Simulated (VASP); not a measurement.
# InAg3 (Pm-3m) in VASP: further runs, part 2 of 2

VASP 6.6.1. Earlier steps stand in the parts before.

**3. Electric field gradients, PBEsol (volume scaled by 0.94, crystal datasets)**

Contents of INCAR:

```
SYSTEM = InAg3
ALGO     = Normal         ! electronic algorithm
EDIFF    = 1E-8           ! SCF threshold, eV
ENCUT    = 520            ! plane-wave cutoff, eV
GGA      = PS             ! functional
ISIF     = 2              ! what is computed and relaxed
ISMEAR   = -1             ! smearing method
LASPH    = .True.         ! aspherical terms in the spheres
LCHARG   = .False.        ! write CHGCAR
LEFG     = .True.       
LREAL    = .False.        ! projectors in reciprocal space
LWAVE    = .False.        ! write WAVECAR
NBANDS   = 31             ! bands
NELM     = 100            ! most SCF steps
PREC     = Accurate       ! precision mode
SIGMA    = 0.05           ! smearing width, eV
```

Contents of KPOINTS:

```
k-points
0
Gamma
  9 9 9
  0 0 0
```

Contents of POSCAR:

```
InAg3
1.0
    4.0594048345      0.0000000000      0.0000000000
    0.0000000000      4.0594048345      0.0000000000
    0.0000000000      0.0000000000      4.0594048345
In Ag
1 3
Direct
    0.0000000000      0.0000000000      0.0000000000
    0.0000000000      0.5000000000      0.5000000000
    0.5000000000      0.0000000000      0.5000000000
    0.5000000000      0.5000000000      0.0000000000
```

Potentials or basis: VASP PAW PBE potentials, release 64 (In_d, Ag).

On the command line:

```
$ cat potpaw_PBE.64/In_d/POTCAR potpaw_PBE.64/Ag/POTCAR > POTCAR
$ mpirun -np 1 vasp_std > vasp.out
```

OUTCAR:

```text
SYSTEM = InAg3
   EDIFF = 1E-8
   ENCUT = 520
   GGA = PS
   ISIF = 2
   ISMEAR = -1
   LASPH = .True.
   LREAL = .False.
   NELM = 100
   PREC = Accurate

 ion  position               nearest neighbor table
   1  0.000  0.000  0.000-   2 2.87   3 2.87   4 2.87   2 2.87   3 2.87   2 2.87   4 2.87   2 2.87
                             3 2.87   4 2.87   3 2.87   4 2.87
   2  0.000  0.500  0.500-   1 2.87   3 2.87   4 2.87   1 2.87   4 2.87   1 2.87   3 2.87   1 2.87
                             3 2.87   4 2.87   4 2.87   3 2.87
   3  0.500  0.000  0.500-   1 2.87   2 2.87   4 2.87   1 2.87   4 2.87   2 2.87   4 2.87   4 2.87
                             1 2.87   2 2.87   1 2.87   2 2.87
   4  0.500  0.500  0.000-   1 2.87   2 2.87   3 2.87   2 2.87   3 2.87   1 2.87   3 2.87   3 2.87
                             1 2.87   2 2.87   2 2.87   1 2.87

  LATTYP: Found a simple cubic cell.
 ALAT       =     4.0594048345

  Lattice vectors:

 A1 = (   4.0594048345,   0.0000000000,   0.0000000000)
 A2 = (   0.0000000000,   4.0594048345,   0.0000000000)
 A3 = (   0.0000000000,   0.0000000000,   4.0594048345)

Analysis of symmetry for initial positions (statically):
=====================================================================
 Subroutine PRICEL returns:
 Original cell was already a primitive cell.

 Routine SETGRP: Setting up the symmetry group for a
 simple cubic supercell.

 Subroutine GETGRP returns: Found 48 space group operations
 (whereof 48 operations were pure point group operations)
 out of a pool of 48 trial point group operations.

The static configuration has the point symmetry O_h .

Analysis of symmetry for dynamics (positions and initial velocities):
=====================================================================
[... 984 lines left out ...]
     31      20.5167      0.00000

 [... further k-points ...]
[... 5 lines left out ...]
  --------------------------------------------------------------------------------------
  -------------------------------------------------------------------------------------
  Total        2.9228270      2.9228270      2.9228270      0.0000000     -0.0000000      0.0000000
  in kB       70.0046042     70.0046042     70.0046042      0.0000000     -0.0000000      0.0000000
  external PRESSURE =      70.0046042 kB  Pullay stress =       0.0000000 kB

 VOLUME and BASIS-vectors are now :
 -----------------------------------------------------------------------------
  energy-cutoff  :      520.00
  volume of cell :       66.89
      direct lattice vectors                 reciprocal lattice vectors
     4.059404834  0.000000000  0.000000000     0.246341531  0.000000000  0.000000000
     0.000000000  4.059404834  0.000000000     0.000000000  0.246341531  0.000000000
     0.000000000  0.000000000  4.059404834     0.000000000  0.000000000  0.246341531

 POSITION                                       TOTAL-FORCE (eV/Angst)
 -----------------------------------------------------------------------------------
      0.00000      0.00000      0.00000         0.000000      0.000000      0.000000
      0.00000      2.02970      2.02970         0.000000      0.000000      0.000000
      2.02970      0.00000      2.02970         0.000000      0.000000      0.000000
      2.02970      2.02970      0.00000         0.000000      0.000000      0.000000
 -----------------------------------------------------------------------------------
    total drift:                                0.000000      0.000000     -0.000000

  FREE ENERGIE OF THE ION-ELECTRON SYSTEM (eV)
  ---------------------------------------------------
  free  energy   TOTEN  =       -13.0424335329 eV

  energy  without entropy=      -13.0257624243  energy(sigma->0) =      -13.03409798

 Electric field gradients (V/A^2)
---------------------------------------------------------------------
 ion       V_xx      V_yy      V_zz      V_xy      V_xz      V_yz
---------------------------------------------------------------------
   1       0.000    -0.000    -0.000     0.000    -0.000     0.000
   2     -28.278    14.139    14.139     0.000    -0.000     0.000
   3      14.139   -28.278    14.139    -0.000     0.000     0.000
   4      14.139    14.139   -28.278     0.000    -0.000    -0.000
---------------------------------------------------------------------

 Electric field gradients after diagonalization (V/A^2)
 (convention: |V_zz| > |V_xx| > |V_yy|)
----------------------------------------------------------------------
 ion       V_xx      V_yy      V_zz     asymmetry (V_yy - V_xx)/ V_zz
----------------------------------------------------------------------
   1      -0.000     0.000    -0.000      -0.256
   2      14.139    14.139   -28.278       0.000
   3      14.139    14.139   -28.278       0.000
   4      14.139    14.139   -28.278       0.000
----------------------------------------------------------------------

           NMR quadrupolar parameters

 Cq : quadrupolar parameter    Cq=e*Q*V_zz/h
 eta: asymmetry parameters     (V_yy - V_xx)/ V_zz
 Q  : nuclear electric quadrupole moment in mb (millibarn)
----------------------------------------------------------------------
 ion       Cq(MHz)       eta       Q (mb)
----------------------------------------------------------------------
   1      -0.000      -0.256       1.000
   2      -0.068       0.000       1.000
   3      -0.068       0.000       1.000
   4      -0.068       0.000       1.000
----------------------------------------------------------------------
```

It took 75 s on 1 thread of Intel Xeon Platinum 8488C (Sapphire Rapids), shared host; peak memory 0.2 GiB.

What came out:

* Free energy: -13.0424 eV
* Pressure: 7.0 GPa
* Band gap on the k mesh: none (metal or under the smearing width)

Electric field gradients, principal values (V/Å²):
```csv
atom,Vxx,Vyy,Vzz
1 In,0.000,0.000,0.000
2 Ag,14.139,14.139,-28.278
3 Ag,14.139,14.139,-28.278
4 Ag,14.139,14.139,-28.278
```

Caveat: the PAW data sets were made with another functional, which shifts forces and pressure a little.

**4. Electric field gradients, PBEsol (volume scaled by 0.98, crystal datasets)**

Contents of INCAR:

```
PREC = Accurate
ENCUT = 520
EDIFF = 1E-8
ISMEAR = -1
SIGMA = 0.05
LREAL = False
LASPH = True
NELM = 60
ALGO = Normal
ISIF = 2
LWAVE = False
LCHARG = False
GGA = PS
LEFG = True
NBANDS = 31
```

Contents of KPOINTS:

```
Automatic mesh
0
Gamma
  9 9 9
```

Contents of POSCAR:

```
InAg3
1.0
    4.1161870814      0.0000000000      0.0000000000
    0.0000000000      4.1161870814      0.0000000000
    0.0000000000      0.0000000000      4.1161870814
In Ag
1 3
Direct
    0.0000000000      0.0000000000      0.0000000000
    0.0000000000      0.5000000000      0.5000000000
    0.5000000000      0.0000000000      0.5000000000
    0.5000000000      0.5000000000      0.0000000000
```

Potentials or basis: VASP PAW PBE potentials, release 64 (In_d, Ag).

On the command line:

```
$ cat potpaw_PBE.64/In_d/POTCAR potpaw_PBE.64/Ag/POTCAR > POTCAR
$ mpirun -np 1 vasp_std > vasp.out
```

OUTCAR:

```text
PREC = Accurate
   ENCUT = 520
   EDIFF = 1E-8
   ISMEAR = -1
   LREAL = False
   LASPH = True
   NELM = 60
   ISIF = 2
   GGA = PS

 ion  position               nearest neighbor table
   1  0.000  0.000  0.000-   2 2.91   3 2.91   4 2.91   2 2.91   3 2.91   2 2.91   4 2.91   2 2.91
                             3 2.91   4 2.91   3 2.91   4 2.91
   2  0.000  0.500  0.500-   1 2.91   3 2.91   4 2.91   1 2.91   4 2.91   1 2.91   3 2.91   1 2.91
                             3 2.91   4 2.91   4 2.91   3 2.91
   3  0.500  0.000  0.500-   1 2.91   2 2.91   4 2.91   1 2.91   4 2.91   2 2.91   4 2.91   4 2.91
                             1 2.91   2 2.91   1 2.91   2 2.91
   4  0.500  0.500  0.000-   1 2.91   2 2.91   3 2.91   2 2.91   3 2.91   1 2.91   3 2.91   3 2.91
                             1 2.91   2 2.91   2 2.91   1 2.91

  LATTYP: Found a simple cubic cell.
 ALAT       =     4.1161870814

  Lattice vectors:

 A1 = (   4.1161870814,   0.0000000000,   0.0000000000)
 A2 = (   0.0000000000,   4.1161870814,   0.0000000000)
 A3 = (   0.0000000000,   0.0000000000,   4.1161870814)

Analysis of symmetry for initial positions (statically):
=====================================================================
 Subroutine PRICEL returns:
[... 1024 lines left out ...]
      2.05809      0.00000      2.05809         0.000000      0.000000      0.000000
      2.05809      2.05809      0.00000         0.000000      0.000000      0.000000
 -----------------------------------------------------------------------------------
    total drift:                                0.000000     -0.000000     -0.000000

  FREE ENERGIE OF THE ION-ELECTRON SYSTEM (eV)
  ---------------------------------------------------
  free  energy   TOTEN  =       -13.1195154738 eV

  energy  without entropy=      -13.1009904752  energy(sigma->0) =      -13.11025297

 Electric field gradients (V/A^2)
---------------------------------------------------------------------
 ion       V_xx      V_yy      V_zz      V_xy      V_xz      V_yz
---------------------------------------------------------------------
   1       0.000     0.000    -0.000     0.000     0.000     0.000
   2     -25.696    12.848    12.848    -0.000     0.000     0.000
   3      12.848   -25.696    12.848    -0.000     0.000    -0.000
   4      12.848    12.848   -25.696    -0.000     0.000     0.000
---------------------------------------------------------------------

 Electric field gradients after diagonalization (V/A^2)
 (convention: |V_zz| > |V_xx| > |V_yy|)
----------------------------------------------------------------------
 ion       V_xx      V_yy      V_zz     asymmetry (V_yy - V_xx)/ V_zz
----------------------------------------------------------------------
   1       0.000    -0.000     0.000      -1.179
   2      12.848    12.848   -25.696       0.000
   3      12.848    12.848   -25.696       0.000
   4      12.848    12.848   -25.696       0.000
----------------------------------------------------------------------

           NMR quadrupolar parameters

 Cq : quadrupolar parameter    Cq=e*Q*V_zz/h
 eta: asymmetry parameters     (V_yy - V_xx)/ V_zz
 Q  : nuclear electric quadrupole moment in mb (millibarn)
----------------------------------------------------------------------
 ion       Cq(MHz)       eta       Q (mb)
----------------------------------------------------------------------
   1       0.000      -1.179       1.000
   2      -0.062       0.000       1.000
   3      -0.062       0.000       1.000
   4      -0.062       0.000       1.000
----------------------------------------------------------------------
```

OSZICAR:

```text
N       E                     dE             d eps       ncg     rms          rms(c)
DAV:   1     0.401448909981E+03    0.40145E+03   -0.22355E+04  2178   0.181E+03
DAV:   2     0.117606303110E+02   -0.38969E+03   -0.36523E+03  2254   0.446E+02
DAV:   3    -0.139325393130E+02   -0.25693E+02   -0.25277E+02  2450   0.117E+02
DAV:   4    -0.145305740773E+02   -0.59803E+00   -0.59758E+00  2559   0.162E+01
DAV:   5    -0.145540246182E+02   -0.23451E-01   -0.23449E-01  3082   0.334E+00    0.110E+01
DAV:   6    -0.131918890607E+02    0.13621E+01   -0.46130E+00  2310   0.183E+01    0.664E+00
DAV:   7    -0.131410026487E+02    0.50886E-01   -0.97598E-02  2873   0.372E+00    0.369E+00
DAV:   8    -0.131204576695E+02    0.20545E-01   -0.18096E-02  3022   0.157E+00    0.387E-01
DAV:   9    -0.131195103900E+02    0.94728E-03   -0.35966E-03  2935   0.836E-01    0.144E-01
DAV:  10    -0.131195151915E+02   -0.48015E-05   -0.17905E-04  2415   0.972E-02    0.457E-02
DAV:  11    -0.131195145348E+02    0.65676E-06   -0.11999E-05  3083   0.427E-02    0.168E-02
DAV:  12    -0.131195154709E+02   -0.93610E-06   -0.91404E-07  3264   0.867E-03    0.136E-03
DAV:  13    -0.131195154293E+02    0.41537E-07   -0.19852E-08  1957   0.121E-03    0.666E-04
DAV:  14    -0.131195154768E+02   -0.47525E-07   -0.31266E-09  1421   0.564E-04    0.193E-04
DAV:  15    -0.131195154738E+02    0.30250E-08   -0.67947E-10  1414   0.297E-04
   1 F= -.13119515E+02 E0= -.13110253E+02  d E =-.185250E-01
```

stdout:

```text
POSCAR found type information on POSCAR InAg
 POSCAR found :  2 types and       4 ions
 scaLAPACK will be used
 -----------------------------------------------------------------------------
|                                                                             |
|                                                                             |
|     You enforced a specific xc type in the INCAR file but a different       |
|     I HOPE YOU KNOW WHAT YOU ARE DOING!                                     |
|                                                                             |
 -----------------------------------------------------------------------------

 LDA part: xc-table for (Slater+PW92), standard interpolation
 POSCAR, INCAR and KPOINTS ok, starting setup
 FFT: planning ... GRIDC
 FFT: planning ... GRID_SOFT
 FFT: planning ... GRID
 WAVECAR not read
 entering main loop
ion   1

ion   2

ion   3

ion   4
```

Run time: 62 s. Hardware: 1 thread of Intel Xeon Platinum 8488C (Sapphire Rapids), shared host; peak memory 0.21 GiB.

Results:

```
Free energy            : -13.1195 eV
Pressure               : 1.7 GPa
Band gap on the k mesh : none (metal or under the smearing width)
```

Levels at points of the mesh, in eV from the Fermi level:
```csv
k point,band 19,band 20,band 21,band 22,band 23,band 24,band 25,band 26,band 27,band 28
"(0.00, 0.00, 0.00)",-3.36,-3.36,-3.36,-0.38,-0.38,-0.38,3.14,4.82,4.82,8.15
```

Electric field gradients, principal values (V/Å²):
```csv
atom,Vxx,Vyy,Vzz
1 In,0.000,0.000,0.000
2 Ag,12.848,12.848,-25.696
3 Ag,12.848,12.848,-25.696
4 Ag,12.848,12.848,-25.696
```

Caveat: the PAW data sets were made with another functional, which shifts forces and pressure a little.

**5. Overview**

| task | cell | k mesh for the DOS | occupations for the DOS | gap on the mesh (eV) | pressure (GPa) |
| --- | --- | --- | --- | --- | --- |
| density of states | as given | 14 × 14 × 14 | tetrahedron | - | - |
| electric field gradients | volume scaled by 0.94, crystal datasets | - | - | none | 7.0 |
| electric field gradients | volume scaled by 0.98, crystal datasets | - | - | none | 1.7 |

Alike in all rows: level PBEsol; potentials or basis VASP PAW PBE potentials, release 64 (In_d, Ag); no spin polarisation; k mesh 9 × 9 × 9; cutoff (eV) 520; smearing fermi-dirac 0.05 eV.

Caveats: the PAW data sets were made with another functional, which shifts forces and pressure a little; tetrahedron occupations give inexact forces and stress in metals (some runs).

Absolute energies hang on the potentials; compare differences alone.
